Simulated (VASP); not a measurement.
**Ta2O5: single point with PBEsol**

Crystal: Ta2O5.

```
Ta O
1.0
    -3.66999    0.00000    0.00000
     0.00000   -3.85909    0.00000
     0.00000    0.00000   13.86696
Ta O
4 10
Direct
  0.50000 0.00000 0.04157
  0.50000 0.00000 0.50551
  0.00000 0.00000 0.73748
  0.00000 0.00000 0.27354
  0.50000 0.50000 0.04157
  0.50000 0.50000 0.50551
  0.00000 0.00000 0.12473
  0.00000 0.00000 0.58867
  0.00000 0.50000 0.73748
  0.00000 0.50000 0.27354
  0.50000 0.00000 0.73748
  0.50000 0.00000 0.27354
  0.00000 0.00000 0.88629
  0.00000 0.00000 0.42235
```

This cell differs from its parent crystal: the distance across one plane changed.

```yaml
Program: VASP 6.6.1
Task: single point
Functional: PBEsol
Potentials_or_basis: VASP PAW PBE potentials, release 64 (Ta_pv, O)
Cutoff: 520 eV
k_mesh: 9 × 9 × 3
Occupations: gaussian, width 0.03 eV
Spin: no spin polarisation
Dipole_correction: no
Further_INCAR_settings: ALGO = Normal; EDIFF = 1e-07; NBANDS = 65
```

* Pressure: -2.6 GPa
* Largest force: 3.571 eV/Å
* Band gap on the k mesh: zero (bands 52 and 53 overlap by 0.33 eV)

Forces on the atoms (eV/Å):
```
Ta   0.000  0.000 -0.934
Ta   0.000  0.000  1.126
Ta   0.000  0.000  2.560
Ta   0.000  0.000  1.470
O    0.000  0.000 -0.097
O    0.000  0.000 -0.186
O    0.000  0.000 -3.571
O    0.000  0.000 -0.742
O    0.000  0.000 -0.453
O    0.000  0.000 -0.255
O    0.000  0.000 -0.831
O    0.000  0.000 -0.246
O    0.000  0.000  2.993
O    0.000  0.000 -0.834
```

Stress tensor (GPa, compression positive):
```
  3.02   0.00   0.00
  0.00   0.66   0.00
  0.00   0.00 -11.49
```

Levels at points of the mesh, in eV from the Fermi level:
```
           k point  band 50  band 51  band 52  band 53  band 54  band 55
(0.00, 0.00, 0.00)    -1.02    -0.58    -0.47     0.10     0.12     0.42
```

Run time: 10 min on 1 thread of Intel(R) Xeon(R) Platinum 8488C (Sapphire Rapids), with other jobs on the host, peak memory 0.57 GiB.

Caveat: the cell differs from its parent crystal (the distance across one plane changed); the PAW data sets were made with another functional, which shifts forces and pressure a little; spin-orbit coupling is left out, which moves the levels of the heavy elements.
